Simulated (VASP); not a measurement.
# A VASP study of SrB6 (PBEsol + D3(BJ)): structure first, properties next, part 6 of 7

How well does PBEsol + D3(BJ) reproduce what experiment finds for SrB6? The cell is relaxed first, and properties follow on it. The start is a computed cell from the Materials Project.

VASP 6.6.1, plane waves and PAW; the level of theory is named at each step.

So far. Step 9 (Field gradients at the nuclei (PBEsol + D3(BJ))): The largest gradient, -14.45 V/Å², sits on B2 and like sites; times the quadrupole moment of a nucleus that has one, it gives the coupling that NMR and NQR see. Step 10 (Bands along the symmetry lines (PBEsol + D3(BJ) + SOC)): There is no gap at this level; the bands overlap by 0.03 eV.

## Step 12: Band structure (HSE06)

This step: HSE06; plane waves and PAW (Sr_sv, B) (VASP 6.6.1).

HSE06 mixes in a quarter of exact exchange at short range, at far higher cost; in semiconductors this cures much of the gap error, while metals seldom gain.

INCAR reads:

```
SYSTEM = SrB6
PREC = Accurate
ENCUT = 420
EDIFF = 1E-06
NELM = 100
ISMEAR = 0
SIGMA = 0.05
LREAL = .FALSE.
ALGO = Normal
LHFCALC = .TRUE.
AEXX = 0.25
GGA = PE
HFSCREEN = 0.2
LASPH = .TRUE.
NBANDS = 21
PRECFOCK = Fast
LORBIT = 11
LWAVE = .FALSE.
LCHARG = .FALSE.
KPAR = 4
```

POSCAR reads:

```
SrB6
1.0
    4.1486016972      0.0000000000      0.0000000000
    0.0000000000      4.1486016972      0.0000000000
    0.0000000000      0.0000000000      4.1486016972
Sr B
1 6
Direct
    0.0000000000      0.0000000000      0.0000000000
    0.2022348665      0.5000000000      0.5000000000
    0.5000000000      0.5000000000      0.7977651335
    0.5000000000      0.5000000000      0.2022348665
    0.5000000000      0.2022348665      0.5000000000
    0.5000000000      0.7977651335      0.5000000000
    0.7977651335      0.5000000000      0.5000000000
```

KPOINTS reads:

```
Automatic mesh
0
Gamma
4 4 4
0 0 0
```

KPOINTS_OPT reads:

```
Line mode
6
Line-mode
Reciprocal
  0.00000000   0.00000000   0.00000000 GAMMA
  0.00000000   0.50000000   0.00000000 X

  0.00000000   0.50000000   0.00000000 X
  0.50000000   0.50000000   0.00000000 M

  0.50000000   0.50000000   0.00000000 M
  0.00000000   0.00000000   0.00000000 GAMMA

  0.00000000   0.00000000   0.00000000 GAMMA
  0.50000000   0.50000000   0.50000000 R

  0.50000000   0.50000000   0.50000000 R
  0.00000000   0.50000000   0.00000000 X

  0.50000000   0.50000000   0.00000000 M
  0.50000000   0.50000000   0.50000000 R
```

Potentials, in the order of the species: Sr_sv and B (PBE family, release 64).

The run starts from files that an earlier step left in the folder.

Launch:

```bash
> mpirun -np 4 vasp_std
```

The program printed:

```text
[banner, memory and clock lines left out]
running    4 mpi-ranks, on    1 nodes
 distrk:  each k-point on    1 cores,    4 groups
 distr:  one band on    1 cores,    1 groups

 POSCAR found type information on POSCAR SrB
 POSCAR found :  2 types and       7 ions
 LDA part: xc-table for (Slater+PW92), standard interpolation
 found WAVECAR, reading the header
 POSCAR, INCAR and KPOINTS ok, starting setup
 FFT: planning ... GRIDC
 FFT: planning ... GRID_SOFT
 FFT: planning ... GRID
 reading WAVECAR
 the WAVECAR file was read successfully
 initial charge from wavefunction
 entering main loop
       N       E                     dE             d eps       ncg     rms          rms(c)
DAV:   1    -0.494141476802E+02   -0.49414E+02   -0.85231E-01   458   0.626E+00    0.231E+00
DAV:   2    -0.494224742840E+02   -0.83266E-02   -0.39010E-02   496   0.123E+00    0.151E+00
DAV:   3    -0.494181338652E+02    0.43404E-02   -0.74242E-03   471   0.491E-01    0.749E-01
DAV:   4    -0.494173810710E+02    0.75279E-03   -0.21039E-03   499   0.251E-01    0.337E-01
DAV:   5    -0.494172263689E+02    0.15470E-03   -0.39156E-04   529   0.107E-01    0.161E-01
DAV:   6    -0.494171789859E+02    0.47383E-04   -0.75923E-05   589   0.508E-02    0.859E-02
DAV:   7    -0.494171661195E+02    0.12866E-04   -0.17722E-05   589   0.276E-02    0.486E-02
DAV:   8    -0.494171634615E+02    0.26580E-05   -0.47109E-06   544   0.152E-02    0.284E-02
DAV:   9    -0.494171632424E+02    0.21908E-06   -0.14355E-06   439   0.887E-03
   1 F= -.49417163E+02 E0= -.49417162E+02  d E =-.154377E-05
 Start KPOINTS_OPT (optional k-point list driver)
k-point batch [1-10\36]
       N       E                     dE             ncg
DAV:   1    -0.531514580339E+03   -0.48486E+04      420
DAV:   2    -0.170934664992E+04   -0.11778E+04      509
DAV:   3    -0.181707770446E+04   -0.10773E+03      615
DAV:   4    -0.182078120031E+04   -0.37035E+01      614
DAV:   5    -0.182085890536E+04   -0.77705E-01      568
DAV:   6    -0.182086019300E+04   -0.12876E-02      568
DAV:   7    -0.182086022002E+04   -0.27025E-04      515
DAV:   8    -0.182086022062E+04   -0.59524E-06      435
[...]
k-point batch [31-36\36]
       N       E                     dE             ncg
DAV:   1     0.239180126697E+04   -0.54093E+04      252
DAV:   2     0.160570930901E+04   -0.78609E+03      330
DAV:   3     0.154126800024E+04   -0.64441E+02      419
DAV:   4     0.154004556637E+04   -0.12224E+01      360
DAV:   5     0.154001607045E+04   -0.29496E-01      372
DAV:   6     0.154001537116E+04   -0.69929E-03      351
DAV:   7     0.154001536191E+04   -0.92531E-05      311
DAV:   8     0.154001536174E+04   -0.17338E-06      271
```

Wall time 3.3 min (4 MPI ranks of Intel Xeon 6975P-C (Granite Rapids), shared host); peak memory 1.1 GiB; 13 min of CPU time.

From OUTCAR (step 12):

```text
   k-points           NKPTS =     10   k-points in BZ     NKDIM =     64   number of bands    NBANDS=     21

   NELECT =      28.0000    total number of electrons

  exchange ACFDT corr.  =         0.00000000  see jH, gK, PRB 81, 115126

 E-fermi :   4.5015

 k-point     1 :       0.0000    0.0000    0.0000
  band No.  band energies     occupation
    ...
     10      -1.8330      2.00000
     11      -1.8330      2.00000
     12       3.9555      2.00000
     13       3.9555      2.00000
     14       3.9555      2.00000
     15       7.8271      0.00000
     16       7.8271      0.00000
     17       7.8271      0.00000
     18       9.2754      0.00000
     19       9.2754      0.00000
    ...

 POSITION                                       TOTAL-FORCE (eV/Angst)
 -----------------------------------------------------------------------------------
      0.00000      0.00000      0.00000         0.000000      0.000000      0.000000
      0.83899      2.07430      2.07430         0.354646     -0.000000     -0.000000
      2.07430      2.07430      3.30961         0.000000      0.000000     -0.354646
      2.07430      2.07430      0.83899        -0.000000     -0.000000      0.354646
      2.07430      0.83899      2.07430        -0.000000      0.354646      0.000000
      2.07430      3.30961      2.07430        -0.000000     -0.354646      0.000000
      3.30961      2.07430      2.07430        -0.354646     -0.000000     -0.000000
 -----------------------------------------------------------------------------------
    total drift:                                0.000000      0.000000     -0.000000

  FREE ENERGIE OF THE ION-ELECTRON SYSTEM (eV)
  ---------------------------------------------------
  free  energy   TOTEN  =       -49.4171632424 eV

  energy  without entropy=      -49.4171616987  energy(sigma->0) =      -49.41716247

[... 7 parts as in an earlier step ...]

[... 9 further parts left out ...]
```

This step gave:

```yaml
scf_cycles: 9
free_energy_toten: -49.42 eV
fermi_energy: 4.502 eV
least_gap_on_mesh_and_path: 0.2725 eV
least_direct_gap_on_mesh_and_path: 0.2727 eV
valence_top_at_k: 0, 0.5, 0
least_direct_gap_at_k: 0, 0.5, 0
```

The electronic bands at the labelled points (eV, zero at the valence-band top; v1 is the highest filled band, c1 the lowest empty one):

| point | v4 | v3 | v2 | v1 | c1 | c2 | c3 | c4 |
| --- | --- | --- | --- | --- | --- | --- | --- | --- |
| Γ | -6.20 | -0.41 | -0.41 | -0.41 | 3.46 | 3.46 | 3.46 | 4.91 |
| 0.40 of the way | -4.45 | -1.33 | -1.33 | -0.28 | 1.80 | 4.40 | 4.40 | 5.32 |
| X | -2.47 | -2.47 | -2.16 | 0.00 | 0.27 | 4.38 | 4.38 | 5.45 |
| 0.60 of the way | -3.03 | -2.90 | -2.16 | -1.91 | 2.53 | 4.16 | 6.80 | 7.22 |
| M | -3.10 | -3.10 | -1.81 | -1.81 | 4.12 | 4.12 | 6.29 | 6.30 |
| 0.60 of the way | -4.15 | -2.36 | -1.73 | -0.84 | 2.87 | 2.97 | 5.65 | 5.91 |
| Γ | -6.20 | -0.41 | -0.41 | -0.41 | 3.46 | 3.46 | 3.46 | 4.91 |
| 0.60 of the way | -3.63 | -2.62 | -2.62 | -2.62 | 5.17 | 5.17 | 5.69 | 6.63 |
| R | -4.36 | -1.36 | -1.36 | -1.36 | 6.36 | 6.40 | 7.95 | 7.95 |
| 0.40 of the way | -3.95 | -2.56 | -2.53 | -1.54 | 4.76 | 5.92 | 6.47 | 6.91 |
| X | -2.47 | -2.47 | -2.16 | 0.00 | 0.27 | 4.38 | 4.38 | 5.45 |
| jump to M | -3.10 | -3.10 | -1.81 | -1.81 | 4.12 | 4.12 | 6.29 | 6.30 |
| 0.40 of the way | -3.68 | -3.68 | -1.55 | -1.55 | 5.19 | 5.19 | 6.37 | 6.74 |
| R | -4.36 | -1.36 | -1.36 | -1.36 | 6.36 | 6.40 | 7.95 | 7.95 |

Of the projections kept (Sr, B), the largest for each band there; the rest of the weight can lie on other orbitals:

| point | v4 | v3 | v2 | v1 | c1 | c2 | c3 | c4 |
| --- | --- | --- | --- | --- | --- | --- | --- | --- |
| Γ | B 0.97 | B 0.93 | B 0.93 | B 0.93 | B 1.00 | B 1.00 | B 1.00 | Sr 0.74 |
| X | B 0.96 | B 0.96 | B 0.99 | B 1.00 | B 0.57 | B 0.65 | B 0.65 | B 0.60 |
| M | B 0.91 | B 0.91 | B 1.00 | B 1.00 | B 0.89 | B 0.89 | Sr 0.52 | Sr 0.87 |
| Γ | B 0.97 | B 0.93 | B 0.93 | B 0.93 | B 1.00 | B 1.00 | B 1.00 | Sr 0.74 |
| R | B 0.89 | B 1.00 | B 1.00 | B 1.00 | B 1.00 | Sr 1.00 | Sr 0.84 | Sr 0.84 |
| X | B 0.96 | B 0.96 | B 0.99 | B 1.00 | B 0.57 | B 0.65 | B 0.65 | B 0.60 |

Force by atom:

| atom | x (eV/Å) | y (eV/Å) | z (eV/Å) | size |
| --- | --- | --- | --- | --- |
| Sr1 | 0.000 | 0.000 | 0.000 | 0.000 |
| B2 | 0.355 | 0.000 | 0.000 | 0.355 |
| B3 | 0.000 | 0.000 | -0.355 | 0.355 |
| B4 | 0.000 | 0.000 | 0.355 | 0.355 |
| B5 | 0.000 | 0.355 | 0.000 | 0.355 |
| B6 | 0.000 | -0.355 | 0.000 | 0.355 |
| B7 | -0.355 | 0.000 | 0.000 | 0.355 |

The gap is 0.27 eV, direct at X.

On this path the gap is direct, 0.27 eV, with the valence top at X and the conduction bottom at X.

## Step 13: Band structure (TB-mBJ)

This step: TB-mBJ; plane waves and PAW (Sr_sv, B) (VASP 6.6.1).

Levels along the symmetry lines show where the bands peak and cross; KPOINTS_OPT computes them in the converged potential. TB-mBJ is a local potential fitted to gaps: it costs far less than a hybrid but gives no energy.

INCAR reads:

```
SYSTEM = SrB6
PREC = Accurate
ENCUT = 420
EDIFF = 1E-06
NELM = 150
ISMEAR = 0
SIGMA = 0.05
LREAL = .FALSE.
ALGO = Normal
METAGGA = MBJ
LASPH = .TRUE.
NBANDS = 32
LORBIT = 11
LWAVE = .FALSE.
LCHARG = .FALSE.
KPAR = 4
```

POSCAR is that of step 12.

KPOINTS reads:

```
Automatic mesh
0
Gamma
7 7 7
0 0 0
```

KPOINTS_OPT, as its differences from that of step 12:

```diff
@@ -1,3 +1,3 @@
 Line mode
-6
+12
 Line-mode
```

Launch:

```bash
> mpirun -np 4 vasp_std
```

The program printed:

```text
[banner, memory and clock lines left out]
running    4 mpi-ranks, on    1 nodes
 distrk:  each k-point on    1 cores,    4 groups
 distr:  one band on    1 cores,    1 groups

 POSCAR found type information on POSCAR SrB
 POSCAR found :  2 types and       7 ions
 [... a notice as in an earlier step ...]

 LDA part: xc-table for (None), standard interpolation
 POSCAR, INCAR and KPOINTS ok, starting setup
 FFT: planning ... GRIDC
 FFT: planning ... GRID_SOFT
 FFT: planning ... GRID
 WAVECAR not read
 entering main loop
       N       E                     dE             d eps       ncg     rms          rms(c)
DAV:   1     0.254922842270E+03    0.25492E+03   -0.11518E+04  1280   0.696E+02
DAV:   2     0.148733199970E+03   -0.10619E+03   -0.10124E+03  1632   0.171E+02
DAV:   3     0.144773939577E+03   -0.39593E+01   -0.39240E+01  1960   0.255E+01
DAV:   4     0.144722642348E+03   -0.51297E-01   -0.51249E-01  1600   0.258E+00
DAV:   5     0.144721566763E+03   -0.10756E-02   -0.10755E-02  1752   0.282E-01    0.167E+01
DAV:   6     0.150723877521E+03    0.60023E+01   -0.16432E+01  1664   0.190E+01    0.167E+01
DAV:   7     0.151661333433E+03    0.93746E+00   -0.29618E+00  1456   0.794E+00    0.663E+00
DAV:   8     0.153994397540E+03    0.23331E+01   -0.78791E-01  1592   0.415E+00    0.229E+00
DAV:   9     0.154190934092E+03    0.19654E+00   -0.50943E-01  1496   0.349E+00    0.212E+00
DAV:  10     0.154227166617E+03    0.36233E-01   -0.19977E-02  1512   0.729E-01    0.205E+00
DAV:  11     0.154283457113E+03    0.56290E-01   -0.17727E-03  1664   0.187E-01    0.186E+00
DAV:  12     0.154676124655E+03    0.39267E+00   -0.97112E-03  1552   0.550E-01    0.906E-01
DAV:  13     0.154765063414E+03    0.88939E-01   -0.25395E-03  1624   0.281E-01    0.821E-01
DAV:  14     0.154818731972E+03    0.53669E-01   -0.50402E-04  1528   0.118E-01    0.734E-01
DAV:  15     0.154798700639E+03   -0.20031E-01   -0.76633E-04  1536   0.155E-01    0.601E-01
DAV:  16     0.154813320114E+03    0.14619E-01   -0.22098E-04  1640   0.729E-02    0.580E-01
DAV:  17     0.154813011724E+03   -0.30839E-03   -0.53281E-05  1496   0.453E-02    0.570E-01
DAV:  18     0.154811849453E+03   -0.11623E-02   -0.32709E-06  1616   0.826E-03    0.574E-01
DAV:  19     0.154828131638E+03    0.16282E-01   -0.26444E-04  1496   0.710E-02    0.481E-01
DAV:  20     0.154849118862E+03    0.20987E-01   -0.10462E-03  1600   0.154E-01    0.326E-01
DAV:  21     0.154853932404E+03    0.48135E-02   -0.65715E-04  1536   0.141E-01    0.270E-01
DAV:  22     0.154870756966E+03    0.16825E-01   -0.30228E-04  1648   0.865E-02    0.205E-01
DAV:  23     0.154874724720E+03    0.39678E-02   -0.38810E-04  1608   0.104E-01    0.138E-01
DAV:  24     0.154872867433E+03   -0.18573E-02   -0.24829E-04  1656   0.854E-02    0.816E-02
DAV:  25     0.154863866200E+03   -0.90012E-02   -0.13366E-04  1584   0.629E-02    0.413E-02
DAV:  26     0.154860305816E+03   -0.35604E-02   -0.81532E-06  1640   0.136E-02    0.389E-02
DAV:  27     0.154848075463E+03   -0.12230E-01   -0.33902E-05  1496   0.269E-02    0.154E-02
DAV:  28     0.154848919930E+03    0.84447E-03   -0.29192E-05  1528   0.295E-02    0.757E-03
DAV:  29     0.154848250012E+03   -0.66992E-03   -0.22119E-06  1456   0.693E-03    0.332E-03
DAV:  30     0.154848005288E+03   -0.24472E-03   -0.77428E-07   968   0.463E-03    0.312E-03
[...]
DAV:  35     0.154847761151E+03   -0.47905E-04   -0.41742E-09   760   0.346E-04    0.149E-04
DAV:  36     0.154847726902E+03   -0.34249E-04   -0.11532E-09   744   0.183E-04    0.124E-04
DAV:  37     0.154847740850E+03    0.13947E-04   -0.62560E-10   760   0.123E-04    0.195E-04
DAV:  38     0.154847705235E+03   -0.35615E-04   -0.25747E-10   744   0.773E-05    0.982E-05
DAV:  39     0.154847696416E+03   -0.88193E-05   -0.10895E-10   752   0.531E-05    0.812E-05
DAV:  40     0.154847682251E+03   -0.14165E-04   -0.48817E-11   760   0.350E-05    0.360E-05
DAV:  41     0.154847675114E+03   -0.71365E-05   -0.44457E-11   736   0.347E-05    0.199E-05
DAV:  42     0.154847670092E+03   -0.50219E-05   -0.57747E-12   760   0.139E-05    0.928E-06
DAV:  43     0.154847668716E+03   -0.13768E-05   -0.41149E-12   752   0.952E-06    0.563E-06
DAV:  44     0.154847667380E+03   -0.13359E-05    0.10823E-12   760   0.352E-06    0.404E-06
DAV:  45     0.154847665475E+03   -0.19048E-05   -0.18729E-12   736   0.448E-06    0.629E-06
DAV:  46     0.154847665919E+03    0.44410E-06   -0.19382E-12   752   0.271E-06
   1 F= 0.15484767E+03 E0= 0.15484771E+03  d E =-.833583E-04
 Start KPOINTS_OPT (optional k-point list driver)
k-point batch [1-20\72]
       N       E                     dE             ncg
DAV:   1    -0.106224022130E+04   -0.88669E+04     1280
DAV:   2    -0.306644140532E+04   -0.20042E+04     1664
DAV:   3    -0.314236996048E+04   -0.75929E+02     1904
DAV:   4    -0.314343600096E+04   -0.10660E+01     1744
DAV:   5    -0.314344346428E+04   -0.74633E-02     1656
DAV:   6    -0.314344366710E+04   -0.20282E-03     1656
DAV:   7    -0.314344367363E+04   -0.65273E-05     1368
DAV:   8    -0.314344367387E+04   -0.24323E-06     1024
[...]
k-point batch [61-72\72]
       N       E                     dE             ncg
DAV:   1     0.489530373942E+04   -0.10804E+05      768
DAV:   2     0.361241229291E+04   -0.12829E+04      976
DAV:   3     0.356413660255E+04   -0.48276E+02     1152
DAV:   4     0.356340270078E+04   -0.73390E+00      928
DAV:   5     0.356339233202E+04   -0.10369E-01     1000
DAV:   6     0.356339196515E+04   -0.36686E-03      960
DAV:   7     0.356339194966E+04   -0.15491E-04      808
DAV:   8     0.356339194901E+04   -0.65012E-06      544
```

The job ended after 31 s (4 MPI ranks; peak memory 0.74 GiB; 2 min of CPU time).

From OUTCAR (step 13):

```text
   NELECT =      28.0000    total number of electrons

 E-fermi :   4.7012

 k-point     1 :       0.0000    0.0000    0.0000
  band No.  band energies     occupation
    ...
     10      -1.1737      2.00000
     11      -1.1737      2.00000
     12       4.2347      2.00000
     13       4.2347      2.00000
     14       4.2347      2.00000
     15       7.5920      0.00000
     16       7.5920      0.00000
     17       7.5920      0.00000
     18       8.8229      0.00000
     19       8.8229      0.00000
    ...

  Total       -9.9105541     -9.9105541     -9.9105541     -0.0000000     -0.0000000      0.0000000
  in kB     -222.3838768   -222.3838768   -222.3838768     -0.0000000     -0.0000000      0.0000000
  external PRESSURE =    -222.3838768 kB  Pullay stress =       0.0000000 kB

 POSITION                                       TOTAL-FORCE (eV/Angst)
 -----------------------------------------------------------------------------------
      0.00000      0.00000      0.00000         0.000000      0.000000     -0.000000
      0.83899      2.07430      2.07430        -0.490842      0.000000     -0.000000
      2.07430      2.07430      3.30961         0.000000      0.000000      0.490842
      2.07430      2.07430      0.83899        -0.000000      0.000000     -0.490842
      2.07430      0.83899      2.07430        -0.000000     -0.490842     -0.000000
      2.07430      3.30961      2.07430         0.000000      0.490842     -0.000000
      3.30961      2.07430      2.07430         0.490842      0.000000     -0.000000
 -----------------------------------------------------------------------------------
    total drift:                               -0.000000     -0.000000      0.000000

  FREE ENERGIE OF THE ION-ELECTRON SYSTEM (eV)
  ---------------------------------------------------
  free  energy   TOTEN  =       154.8476659190 eV

  energy  without entropy=      154.8477492773  energy(sigma->0) =      154.84770760

[... 8 parts as in an earlier step ...]

[... 9 further parts left out ...]
```

This functional is a potential without an energy, so its energies, forces and stress mean nothing and are not read.

Numbers from this step:

```
SCF cycles                        : 46
bands                             : 32
irreducible k-points              : 20
Fermi energy                      : 4.701 eV
least gap on mesh and path        : 0.04810 eV
least direct gap on mesh and path : 0.04810 eV
conduction bottom at k            : 0, 0.5, 0
```

Electronic bands along the path, in eV, zero at the valence-band top; v1 is the highest filled band, c1 the lowest empty one:

| point | v4 | v3 | v2 | v1 | c1 | c2 | c3 | c4 |
| --- | --- | --- | --- | --- | --- | --- | --- | --- |
| Γ | -5.82 | -0.41 | -0.41 | -0.41 | 2.95 | 2.95 | 2.95 | 4.18 |
| 0.45 of the way | -3.92 | -1.38 | -1.38 | -0.25 | 1.20 | 3.84 | 3.84 | 4.65 |
| X | -2.23 | -2.23 | -2.15 | 0.00 | 0.05 | 3.59 | 3.59 | 4.83 |
| 0.45 of the way | -3.56 | -2.50 | -1.98 | -1.42 | 1.41 | 3.56 | 5.47 | 5.72 |
| M | -2.82 | -2.82 | -1.85 | -1.85 | 3.61 | 3.61 | 5.22 | 5.39 |
| 0.45 of the way | -3.15 | -3.00 | -2.10 | -1.31 | 2.42 | 2.58 | 5.18 | 5.24 |
| Γ | -5.82 | -0.41 | -0.41 | -0.41 | 2.95 | 2.95 | 2.95 | 4.18 |
| 0.45 of the way | -3.52 | -2.55 | -2.55 | -1.96 | 3.62 | 3.62 | 4.14 | 5.42 |
| R | -3.89 | -1.47 | -1.47 | -1.47 | 5.69 | 5.72 | 6.56 | 6.56 |
| 0.45 of the way | -3.49 | -2.79 | -2.40 | -1.65 | 3.59 | 4.76 | 5.39 | 5.93 |
| X | -2.23 | -2.23 | -2.15 | 0.00 | 0.05 | 3.59 | 3.59 | 4.83 |
| jump to M | -2.82 | -2.82 | -1.85 | -1.85 | 3.61 | 3.61 | 5.22 | 5.39 |
| 0.55 of the way | -3.55 | -2.90 | -1.54 | -1.54 | 5.23 | 5.23 | 5.42 | 6.03 |
| R | -3.89 | -1.47 | -1.47 | -1.47 | 5.69 | 5.72 | 6.56 | 6.56 |

Of the projections kept (Sr, B), the largest for each band there; the rest of the weight can lie on other orbitals:

| point | v4 | v3 | v2 | v1 | c1 | c2 | c3 | c4 |
| --- | --- | --- | --- | --- | --- | --- | --- | --- |
| Γ | B 0.97 | B 0.92 | B 0.92 | B 0.92 | B 1.00 | B 1.00 | B 1.00 | Sr 0.78 |
| X | B 0.96 | B 0.96 | B 0.99 | B 1.00 | B 0.55 | B 0.59 | B 0.59 | B 0.56 |
| M | B 0.89 | B 0.89 | B 1.00 | B 1.00 | B 0.90 | B 0.90 | Sr 0.60 | Sr 0.90 |
| Γ | B 0.97 | B 0.92 | B 0.92 | B 0.92 | B 1.00 | B 1.00 | B 1.00 | Sr 0.78 |
| R | B 0.91 | B 1.00 | B 1.00 | B 1.00 | B 1.00 | Sr 1.00 | Sr 0.86 | Sr 0.86 |
| X | B 0.96 | B 0.96 | B 0.99 | B 1.00 | B 0.55 | B 0.59 | B 0.59 | B 0.56 |

The gap moves by -0.22 eV against HSE06, which ran on another mesh.

[end of part 6 of 7]

[Lines on the potential files, build, host, timing and source positions are cut from VASP's logs without a mark.]

[Logs are printed without paths, hosts, clocks, repeated set-up lines and the standing remarks that a program may print on its own settings, such as how far it seeks lower states.]

[Hosts, paths, dates, database ids (printed as entryN), source tags and the programs' standing remarks are cut or masked in the printed files.]

[A measured line is paired with the nearest computed mode of its activity, which favours agreement.]

[In band tables of VASP the shares of atoms and orbitals are scaled to a sum of 1 inside the atoms' spheres.]
